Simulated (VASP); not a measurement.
Write the native input for VASP 6.6.1 that does the following.

- Task: relaxation of cell and atoms
- Functional: rev-vdW-DF2
- Potentials or basis: VASP PAW PBE potentials, release 64 (Cs_sv, Mg)
- Cutoff: 600 eV
- k mesh: 5 × 5 × 3
- Occupations: fermi-dirac, width 0.05 eV
- Spin: no spin polarisation
- Further INCAR settings: ALGO = Normal; EDIFF = 1e-07; IBRION = 2; EDIFFG = -0.02; NSW = 60; ISIF = 3

The structure of CsMg3 lies in POSCAR:

```
CsMg3
1.0
    3.7526040000      0.0000000000      0.0000000000
    0.0000000000      4.9007570000      0.0000000000
    0.0000000000      0.0000000000      8.4345170000
Cs Mg
1 3
Direct
    0.5000000000      0.0000000000      0.1375930000
    0.5000000000      0.5000000000      0.7490380000
    0.0000000000      0.5000000000      0.4491800000
    0.0000000000      0.0000000000      0.6641890000
```

The cell comes from a database or a generator and needn't be the stable form of this composition.

These files were run (other wordings do the same):

INCAR

```
SYSTEM = CsMg3
PREC = Accurate
ENCUT = 600
EDIFF = 1E-7
ISMEAR = -1
SIGMA = 0.05
LREAL = .False.
LASPH = .True.
NELM = 60
ALGO = Normal
ISIF = 3
LWAVE = .False.
LCHARG = .False.
GGA = MK
LUSE_VDW = .True.
AGGAC = 0.0
PARAM1 = 0.1234
PARAM2 = 0.711357
ZAB_VDW = -1.8867
IBRION = 2
NSW = 60
EDIFFG = -0.02
```

KPOINTS

```
Automatic mesh
0
Gamma
  5 5 3
  0 0 0
```

Potentials or basis: VASP PAW PBE potentials, release 64 (Cs_sv, Mg).

Run with:

```console
$ cat potpaw_PBE.64/Cs_sv/POTCAR potpaw_PBE.64/Mg/POTCAR > POTCAR
$ mpirun -np 1 vasp_std > vasp.out
```

It gave:

```json
{"Relaxed volume": "36.80 Å³/atom", "Relaxed cell": "a = 3.623 Å, b = 5.111 Å, c = 7.950 Å, α = 90.00°, β = 90.00°, γ = 90.00°", "Space group after relaxing (to 0.05 Å)": "Pmm2 (No. 25)", "Energy gained by relaxing": "10.9 meV/atom", "Ionic steps": "13", "Pressure after relaxing": "0.0 GPa", "Largest force after relaxing": "0.014 eV/Å", "Band gap on the k mesh": "none (metal or under the smearing width)"}
```

Caveat: the PAW data sets were made with another functional, which shifts forces and pressure a little.

Wall time 14 min on 1 thread of Intel(R) Xeon(R) 6975P-C (Granite Rapids), on a shared host, peak memory 0.71 GiB.
